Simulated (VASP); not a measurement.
A run of VASP 6.6.1 is set up as follows.

The input INCAR:

```
SYSTEM = MgTl2
ALGO = Normal
EDIFF = 1E-6
ENCUT = 520
GGA = PE
ISIF = 2
ISMEAR = 0
LASPH = .True.
LCHARG = .True.
LELF = .True.
LREAL = .False.
LVHAR = .True.
LWAVE = .False.
NBANDS = 21
NELM = 100
PREC = Accurate
SIGMA = 0.1
```

KPOINTS

```
k-points
0
Gamma
  6 6 2
  0 0 0
```

POSCAR

```
MgTl2
1.0
    3.2094365825      0.0000000000      0.0000000000
   -1.6047182912      2.7794536122      0.0000000000
    0.0000000000      0.0000000000      7.8786541747
Mg Tl
1 2
Direct
    0.0000000000      0.0000000000      0.0000000000
    0.3333333300      0.6666666700      0.6563705000
    0.6666666700      0.3333333300      0.3436295000
```

Potentials or basis: VASP PAW PBE potentials, release 64 (Mg, Tl_d).

Run with:

```console
$ cat potpaw_PBE.64/Mg/POTCAR potpaw_PBE.64/Tl_d/POTCAR > POTCAR
$ mpirun -np 1 vasp_std > vasp.out
```

**Question.** What does it give for the band gap on the k mesh?

**Answer.** None (metal or under the smearing width).

**Question.** What does it give for the pressure?

**Answer.** 9.6 GPa.

**Question.** Predict the largest force.

**Answer.** 1.472 eV/Å.

Stress tensor (GPa, compression positive):
```
12.32  0.00  0.00
 0.00 12.32  0.00
 0.00  0.00  4.30
```

Caveat: the k mesh is coarse (spacing up to 0.40 Å⁻¹), so the values aren't converged; forces of over 1 eV/Å show positions far from the minimum, so gaps and moduli don't describe the material at rest. Spin-orbit coupling is left out, which matters for the levels of Tl.

Timing: the PBE single point behind this (3 atoms in its input) took 8.9 s of wall time on one MPI rank of Intel Xeon Platinum 8488C (Sapphire Rapids). The host was shared with other jobs, which can slow a run.
